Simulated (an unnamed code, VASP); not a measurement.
# WO2: VASP beside the unnamed code

Aim: how closely do two programs agree when they are given the same cell, functional and k mesh? Of the first pair: The structure shown is the start of the unnamed-code relaxation below; VASP solves that cell, so the two are compared at the walk's first step.

Program: the unnamed code. Level of theory: plane waves, with VASP 6.6.1 beside it; PBE. Results are calculated unless marked as measured.

## Step 1: Set-up

The cell holds 3 atoms: 1 W and 2 O. Its edges and angles: a = 2.583 Å, b = 2.583 Å, c = 28.861 Å, α = 90.0°, β = 90.0°, γ = 120.0°. Vacuum lies along c. The height across the vacuum is the one that the program set for its solve, not the one typed.

## Step 2: unnamed code: relaxation, PBE

The unnamed code runs on its default PAW (the set named soft_2) files.

The two programs are compared at the cell with which this relaxation starts, whose forces are those of its first step.

input.yaml reads:

```yaml
crystal:
  lattice:
    - [2.58275601, 0.0, 0.0]
    - [-1.29137801, 2.23673232, 0.0]
    - [0.0, 0.0, 19.11892362]
  atoms:
    - { symbol: W, position: [0.66666667, 0.33333333, 0.5] }
    - { symbol: O, position: [0.0, 0.0, 0.56617403] }
    - { symbol: O, position: [0.0, 0.0, 0.43382597] }
  periodic: [true, true, false]
kpoints:
  mp_grid: { grid: [12, 12, 1] }
scf:
  occupations: { method: fermi_dirac, width: 0.05 }
hamiltonian:
  xc: pbe
  pseudopotentials: { kind: paw }
output:
  forces: true
  stress: true
relax:
  f_tol: 0.02
  max_steps: 50
  cell: {}
```

Run with:

```console
> dft run input.yaml --threads 4 --pin off --max-ram 8192MiB --backend cpu --events-out ev --progress --plain --runs-dir out
```

Numbers of over 12 decimals in the logs are rounded to 6 here.

The log of the run:

```text
Warning: crystal.periodic: the lattice vector that does not repeat stood 0.000° off the slab's normal, 19.119 Å along it as the deck builds it. The run solves the slab on a vector along the normal, 28.861 Å long, with every atom where it was (on the deck's vector they left 16.59 Å outside them, and the widest stretch free of ions among them is 1.27 Å). A fractional position that the run reports is one of the run's ce [...]
crystal.periodic: the lattice vector that does not repeat stood 0.000° off the slab's normal, 19.119 Å along it as the deck builds it. The run solves the slab on a vector along the normal, 28.861 Å long, with every atom where it was (on the deck's vector they left 16.59 Å outside them, and the widest stretch free of ions among them is 1.27 Å). A fractional position that the run reports is one of the run's cell, which [...]
Engine: dft, aarch64-unknown-linux-gnu
Pseudopotentials: kind: paw
Pseudopotential: W, paw, valence charge 14, recommended cutoff 420 eV (normal), W.paw
Pseudopotential: O, paw, valence charge 6, recommended cutoff 420 eV (normal), O.paw
Functional definition: PBE
  parameter kappa = 0.804
  parameter beta = 0.066725
  exchange = pbe_x(kappa = kappa, mu = beta*pi^2/3)
  correlation = pbe_c(beta = beta)
Crystal: 3 atoms, lattice volume = 166.726 Å³
Basis set: ecut = 420 eV, 3343 PW (Γ), exchange–correlation on 36×36×400 points (8 copies of the dense FFT grid, shifted against one another)
Bands: 17, of which v1, the nominal top of the filled ones, is band 13 counted from 1 (12 counted from 0)
Symmetry: 12 space group operations
Space group: P-6m2 (ITA 187), of the structure as read, at distance tolerance 5.5e-5 Å
k-points: 19 of 144 (time reversal used)
Non-local potential: W, projectors of the file, l = 0: 3, l = 1: 2, l = 2: 2, l = 3: 1
Non-local potential: O, projectors of the file, l = 0: 2, l = 1: 2, l = 2: 1
PAW form: soft (Blöchl's): semilocal exchange-correlation on the pseudo side does not see the compensation charge
PAW one-centre angular grid: W, 590 points (default); XC on 64 Gauss nodes
PAW one-centre angular grid: O, 110 points (default); XC on 64 Gauss nodes
Initial density: superposition of atomic densities (neutral atoms: chi_scale 0, normalization atom), corrected by the library's trained network
Initial wavefunctions: pseudopotential atomic-orbital guess
Functional: x = pbe(κ = 0.804, μ = 0.219515), c = pbe(β = 0.066725)
SCF iter   1: F=—  HF=-11518.972881 eV  |F-HF|=—  |Δ(HF+E_count)|=         —  Δρ=7.26e-3  dr2=9.50e-2  ethr=1.77e-3  ⟨swp⟩=16.0  Hψ=3465  notcnv=0
preconditioner: auto → Resta (q_TF=auto, 2.002 Å⁻¹)  ε∞=1.8  [insulator: Δε(μ)=2.813 eV  Ē_g=13.262 eV  σ=0.050 eV  W_gap=1.00  n_scr=18 (ndim 8)  ℏωp=12.2 eV  f_vac=0.808  D(μ)=0.00/eV (n_scr^D=0)  ε∞_Penn≈1.8  vacuum switching on, ρ_ref=1.3e-2 e/Å³]
[...]
SCF iter   6: F=—  HF=-11520.515536 eV  |F-HF|=—  |Δ(HF+E_count)|=   2.67e-5  Δρ=8.52e-6  dr2=4.09e-8  ethr=7.38e-9  ⟨swp⟩=3.7  Hψ=778  notcnv=0
SCF iter   7: F=—  HF=-11520.515536 eV  |F-HF|=—  |Δ(HF+E_count)|=   7.11e-7  Δρ=2.23e-6  dr2=1.24e-8  ethr=1.57e-10  ⟨swp⟩=4.5  Hψ=936  notcnv=0
SCF iter   8: F=—  HF=-11520.515536 eV  |F-HF|=—  |Δ(HF+E_count)|=   3.38e-8  Δρ=5.13e-7  dr2=5.72e-10  ethr=4.76e-11  ⟨swp⟩=3.9  Hψ=714  notcnv=0
SCF iter   9: F=-11520.515536 eV  HF=-11520.515536 eV  |F-HF|=9.46e-11  |Δ(HF+E_count)|=  1.16e-10  Δρ=4.23e-8  dr2=5.08e-12  ethr=1.00e-12  ⟨swp⟩=11.0  Hψ=3015  notcnv=0
SCF 6 converged in 9 iterations: F = -11520.515536 eV  dr2 = 5.08e-12
relax step   6: F+E_penalty+E_count = -11520.51553641 eV  Δ(F+E_penalty+E_count) = -8.449e-2 eV  max|allowed force component| = 1.994e-2 eV/Å  Δτ_max = 0.0000 Å  P = +2.033 N/m  Ω = 198.544 Å³  fix = [c, alpha, beta]  reactions: c +0.000 N/m  stress off target by 2.03e0 N/m on what of the cell is left free  SCF on the basis re-selected at this cell (its energy is not comparable with the rows above)  (9 SCF iters)
[...]
relax step   7: F+E_penalty+E_count = -11520.51865282 eV  Δ(F+E_penalty+E_count) = -3.116e-3 eV  max|allowed force component| = 1.486e-3 eV/Å  Δτ_max = 0.0030 Å  P = +0.235 N/m  Ω = 200.493 Å³  energy of the carried Pulay correction = -1.579e-3 eV  fix = [c, alpha, beta]  reactions: c +0.000 N/m  (5 SCF iters, dr2 threshold 3.00e-7 eV, accepted)
[...]
relax step   8: F+E_penalty+E_count = -11520.51849742 eV  Δ(F+E_penalty+E_count) = +1.554e-4 eV  max|allowed force component| = 2.904e-3 eV/Å  Δτ_max = 0.0007 Å  P = +0.010 N/m  Ω = 200.758 Å³  energy of the carried Pulay correction = -1.804e-3 eV  fix = [c, alpha, beta]  reactions: c +0.000 N/m  (4 SCF iters, dr2 threshold 8.83e-8 eV, accepted)
[...]
relax step   9: F+E_penalty+E_count = -11520.52035885 eV  Δ(F+E_penalty+E_count) = -1.861e-3 eV  max|allowed force component| = 3.355e-3 eV/Å  Δτ_max = 0.0000 Å  P = +0.027 N/m  Ω = 200.758 Å³  fix = [c, alpha, beta]  reactions: c +0.000 N/m  stress off target by 2.66e-2 N/m on what of the cell is left free  SCF on the basis re-selected at this cell (its energy is not comparable with the rows above)  (7 SCF iters)
basis re-selected at this cell: Δ(F+E_penalty+E_count) = -1.861e-3 eV, ΔP = +0.016 N/m vs the last step (what re-selecting the basis moved, of the pressure what is left beyond the Pulay correction that the steps carried, after the strain that the cell walked since its last selection, with what the two solves' SCF thresholds leave and, on support functions, any second-order correction that the steps lacked; it is no m [...]
SCF converged after 7 iterations
Free energy (F): -11520.520359 eV
Harris-Foulkes:  -11520.520359 eV  (|F-HF|=1.04e-8)
Internal energy: -11520.520359 eV  (E = F + TS)
E sigma→0 (E₀):  -11520.520359 eV
Entropy (-TS):   -0.000000 eV (-0.000 meV/atom)
Fermi energy:    -5.650970 eV
--- Per-component energies (eV) ---
  E_band       = -703.300734
  E_kinetic    = 800.103897
  E_local      = -55064.436975  (includes V_loc(G=0)·N_el)
  E_nonlocal   = 94.453031
  E_hartree    = 27044.174007
  E_xc         = -414.204843
  E_vxc        = -426.648414  (∫ρ·V_xc dr)
  E_paw        = -8877.489570  (= ΣΔE_a)
  E_vpaw       = -195.125425  (= ΣTr[D̂ρ^β])
  E_aug_tail   = 0.004753  (compensation charges beyond the density's cutoff)
  E_ewald      = 24896.875339
  E_smearing   = -0.000000  (= −TS)
  E_closure    = -0.000000  (closes the sum)
  Σ components = -11520.520359   (vs F -11520.520359, Δ=0.00e0)
--- Forces (eV/Å), atoms counted from 1 ---
  atom   1  W     -0.00000000     0.00000000     0.00000000
  atom   2  O     -0.00000000     0.00000000     0.00335503
  atom   3  O     -0.00000000     0.00000000    -0.00335503
  max |Σ_I F_I| component: 3.52e-16 eV/Å
--- 2D stress c σ (N/m, compression-positive) ---
        0.026555       0.000000      -0.000000
        0.000000       0.026555       0.000000
       -0.000000       0.000000       0.000000
  P = ½ c Tr σ = 0.0266 N/m
--- Relaxed structure (7 steps of the walk, 7 accepted, 2 SCFs on fresh bases) ---
  F+E_penalty+E_count = -11520.52035885 eV   max|allowed force component| = 3.355e-3 eV/Å   (the final SCF, on the basis selected at the relaxed cell)
  cell:  # Å, volume = 200.7583 Å³
    - [2.834119, 3.1676996831538593e-9, 0]
    - [-1.417059, 2.454419, 0]
    - [0, 0, 28.860705]
  atoms:
    - { symbol: W, position: [0.666667, 0.333333, 0.331228] }
    - { symbol: O, position: [2.4461068523467734e-17, -2.4671622746198937e-17, 0.374047] }
    - { symbol: O, position: [2.488217696947364e-17, -2.4671622746742422e-17, 0.288409] }
```

It took 40 s on 4 threads of Arm Neoverse N1, shared host; peak memory 0.44 GiB.

## Step 3: VASP: single point, PBE, start cell, pair 1

The same cell, functional, mesh and smearing now go to VASP, with its own data sets.

Lines of VASP's logs that name or quote its potential files are left out.

INCAR reads:

```
SYSTEM = WO2
PREC = Accurate
ENCUT = 520
EDIFF = 1E-06
NELM = 120
ISMEAR = -1
SIGMA = 0.05
LREAL = .FALSE.
ALGO = Normal
GGA = PE
NBANDS = 15
LASPH = .TRUE.
LORBIT = 11
LWAVE = .FALSE.
LCHARG = .FALSE.
ISIF = 2
LDIPOL = .TRUE.
IDIPOL = 3
DIPOL = 0.5 0.5 0.331
LVHAR = .TRUE.
GGA_COMPAT = .FALSE.
EFERMI = MIDGAP
NELMDL = -8
KPAR = 2
```

POSCAR reads:

```
WO2
1.0
    2.5827560000      0.0000000000      0.0000000000
   -1.2913780000      2.2367320000      0.0000000000
    0.0000000000      0.0000000000     28.8607050000
W O
1 2
Direct
    0.6666665922      0.3333331843      0.3312275982
    0.0000000000      0.0000000000      0.3750649196
    0.0000000000      0.0000000000      0.2873902768
```

KPOINTS reads:

```
Automatic mesh
0
Gamma
12 12 1
0 0 0
```

PAW data sets: W and O (PBE family, release 64).

Run with:

```console
> mpirun -np 2 vasp_std
```

The log of the run:

```text
[banner, memory and clock lines left out]
running    2 mpi-ranks, on    1 nodes
 distrk:  each k-point on    1 cores,    2 groups
 distr:  one band on    1 cores,    1 groups

 POSCAR found type information on POSCAR W O
 POSCAR found :  2 types and       3 ions
 LDA part: xc-table for (Slater+PW92), standard interpolation
 POSCAR, INCAR and KPOINTS ok, starting setup
 FFT: planning ... GRIDC
 FFT: planning ... GRID_SOFT
 FFT: planning ... GRID
 WAVECAR not read
 entering main loop
       N       E                     dE             d eps       ncg     rms          rms(c)
DAV:   1     0.181252577041E+03    0.18125E+03   -0.70491E+03   578   0.904E+02
DAV:   2    -0.113459246339E+02   -0.19260E+03   -0.17556E+03   946   0.232E+02
DAV:   3    -0.306351745291E+02   -0.19289E+02   -0.19130E+02   794   0.952E+01
DAV:   4    -0.308699022608E+02   -0.23473E+00   -0.23433E+00   683   0.125E+01
DAV:   5    -0.308726667588E+02   -0.27645E-02   -0.27546E-02   766   0.116E+00
DAV:   6    -0.308727236630E+02   -0.56904E-04   -0.56901E-04   717   0.162E-01
DAV:   7    -0.308727254025E+02   -0.17395E-05   -0.17394E-05   802   0.224E-02
DAV:   8    -0.308727254495E+02   -0.47068E-07   -0.47045E-07   597   0.358E-03    0.537E+01
DAV:   9    -0.274665675780E+02    0.34062E+01   -0.12848E+01   787   0.353E+01    0.206E+01
DAV:  10    -0.273271168698E+02    0.13945E+00   -0.27115E+00   759   0.185E+01    0.162E+01
DAV:  11    -0.270775867648E+02    0.24953E+00   -0.42261E-01   773   0.758E+00    0.318E+00
DAV:  12    -0.270787361215E+02   -0.11494E-02   -0.49555E-02   654   0.180E+00    0.109E+00
DAV:  13    -0.270786273019E+02    0.10882E-03   -0.57321E-04   822   0.201E-01    0.813E-01
DAV:  14    -0.270784275922E+02    0.19971E-03   -0.65086E-04   696   0.192E-01    0.293E-01
[...]
DAV:  18    -0.270786266159E+02   -0.88016E-04   -0.25600E-05   612   0.202E-02    0.186E-02
DAV:  19    -0.270786480898E+02   -0.21474E-04   -0.19780E-06   700   0.811E-03    0.102E-02
DAV:  20    -0.270786849557E+02   -0.36866E-04   -0.13783E-06   557   0.571E-03    0.597E-03
DAV:  21    -0.270786970535E+02   -0.12098E-04   -0.33655E-07   657   0.272E-03    0.106E-03
DAV:  22    -0.270787090909E+02   -0.12037E-04   -0.56541E-07   548   0.270E-03    0.247E-03
DAV:  23    -0.270787127726E+02   -0.36817E-05   -0.13964E-07   614   0.125E-03    0.635E-04
DAV:  24    -0.270787146312E+02   -0.18586E-05   -0.41102E-08   579   0.817E-04    0.125E-04
DAV:  25    -0.270787152083E+02   -0.57709E-06   -0.63607E-09   614   0.436E-04
   1 F= -.27078715E+02 E0= -.27078715E+02  d E =-.180135E-12
```

Hardware: 2 MPI ranks of Intel Xeon Platinum 8488C (Sapphire Rapids), shared host.

From OUTCAR (step 3):

```text
ion  position               nearest neighbor table
   1  0.667  0.333  0.331-   2 1.96   3 1.96   2 1.96   3 1.96   2 1.96   3 1.96
   2  0.000  0.000  0.375-   1 1.96   1 1.96   1 1.96
   3  0.000  0.000  0.287-   1 1.96   1 1.96   1 1.96

  LATTYP: Found a hexagonal cell.
 ALAT       =     2.5827560000
 C/A-ratio  =    11.1743831008

 Subroutine GETGRP returns: Found 12 space group operations
 (whereof  6 operations were pure point group operations)

The static configuration has the point symmetry C_3v.
 The point group associated with its full space group is D_3h.

 Found     19 irreducible k-points:

   k-points           NKPTS =     19   k-points in BZ     NKDIM =     19   number of bands    NBANDS=     15

   dimension x,y,z NGX =    20 NGY =   20 NGZ =  216
   dimension x,y,z NGXF=    40 NGYF=   40 NGZF=  432

   ENCUT  =  520.0 eV  38.22 Ry    6.18 a.u.   4.80  4.80 53.66*2*pi/ulx,y,z

   NELECT =      18.0000    total number of electrons

 k-points in reciprocal lattice and weights: Automatic mesh
   0.00000000  0.00000000  0.00000000       0.007
   0.08333333  0.00000000  0.00000000       0.042
   0.16666667  0.00000000  0.00000000       0.042
   0.25000000 -0.00000000  0.00000000       0.042
   0.33333333  0.00000000  0.00000000       0.042
   0.41666667 -0.00000000  0.00000000       0.042
   0.50000000 -0.00000000  0.00000000       0.021
   0.08333333  0.08333333  0.00000000       0.042
   0.16666667  0.08333333  0.00000000       0.083
[...]
0.33333333  0.25000000  0.00000000       0.083
   0.33333333  0.33333333  0.00000000       0.014

 dipolmoment           0.000000      0.000000      0.000005 electrons x Angstroem

 average (electrostatic) potential at core
       1 -50.6732       2 -80.9744       3 -80.9744

 E-fermi :  -3.6615

 k-point     1 :       0.0000    0.0000    0.0000
  band No.  band energies     occupation
    ...
      5     -10.1653      2.00000
      6      -8.4486      2.00000
      7      -8.3914      2.00000
      8      -8.3914      2.00000
      9      -5.0665      2.00000
     10      -2.2024      0.00000
     11      -2.2024      0.00000
     12      -0.0047      0.00000
     13      -0.0047      0.00000
     14       0.7586      0.00000
    ...

 k-point     2 :       0.0833    0.0000    0.0000
  band No.  band energies     occupation
    ...
      5      -9.9592      2.00000
      6      -9.1948      2.00000
      7      -8.5804      2.00000
      8      -7.8491      2.00000
      9      -5.1692      2.00000
     10      -2.2436      0.00000
     11      -2.1345      0.00000
     12      -0.1573      0.00000
     13       0.2167      0.00000
     14       1.3013      0.00000
    ...

 k-point     3 :       0.1667    0.0000    0.0000
  band No.  band energies     occupation
    ...
      5      -9.9840      2.00000
      6      -9.4179      2.00000
      7      -9.0492      2.00000
      8      -7.6704      2.00000
      9      -5.6734      2.00000
     10      -2.0811      0.00000
     11      -1.8640      0.00000
     12      -0.2671      0.00000
     13       0.7624      0.00000
     14       2.4564      0.00000
    ...

  Total       19.0242499     19.0242447      5.8400659     -0.0000000      0.0000000      0.0000000
  in kB      182.8158556    182.8158053     56.1208274     -0.0000000      0.0000000      0.0000000
  external PRESSURE =     140.5841627 kB  Pullay stress =       0.0000000 kB

  energy-cutoff  :      520.00
  volume of cell :      166.73
      direct lattice vectors                 reciprocal lattice vectors
     2.582756000  0.000000000  0.000000000     0.387183303  0.223540415  0.000000000
    -1.291378000  2.236732000  0.000000000     0.000000000  0.447080830  0.000000000
     0.000000000  0.000000000 28.860705000     0.000000000  0.000000000  0.034649188

 POSITION                                       TOTAL-FORCE (eV/Angst)
 -----------------------------------------------------------------------------------
      1.29138      0.74558      9.55946        -0.000000      0.000000      0.000000
      0.00000      0.00000     10.82464         0.000000     -0.000000      2.332654
      0.00000      0.00000      8.29429         0.000000     -0.000000     -2.332654
 -----------------------------------------------------------------------------------
    total drift:                                0.000000     -0.000019      0.000071

  FREE ENERGIE OF THE ION-ELECTRON SYSTEM (eV)
  ---------------------------------------------------
  free  energy   TOTEN  =       -27.0787152083 eV

  energy  without entropy=      -27.0787152083  energy(sigma->0) =      -27.07871521

 vacuum level on the upper side and lower side of the slab         2.230         2.230

 total charge
# of ion       s       p       d       tot
------------------------------------------
    1        0.747   1.235   4.950   6.932
    2        1.594   3.502   0.000   5.096
    3        1.594   3.502   0.000   5.096
--------------------------------------------------
tot          3.935   8.239   4.950  17.124

[... 3 further parts left out ...]
```

This run has no spin polarisation, so a moment on W, if there is one, isn't seen.

(Part 1 of 2 ends here.)

[Lines on the potential files, build, host, timing and source positions are cut from VASP's logs without a mark.]

[Logs are printed without paths, hosts, clocks, repeated set-up lines and the standing remarks that a program may print on its own settings, such as how far it seeks lower states.]

[Hosts, paths, dates, database ids (printed as entryN), source tags and the programs' standing remarks are cut or masked in the printed files.]

[VASP runs that did not converge can be left out without a line of their own.]
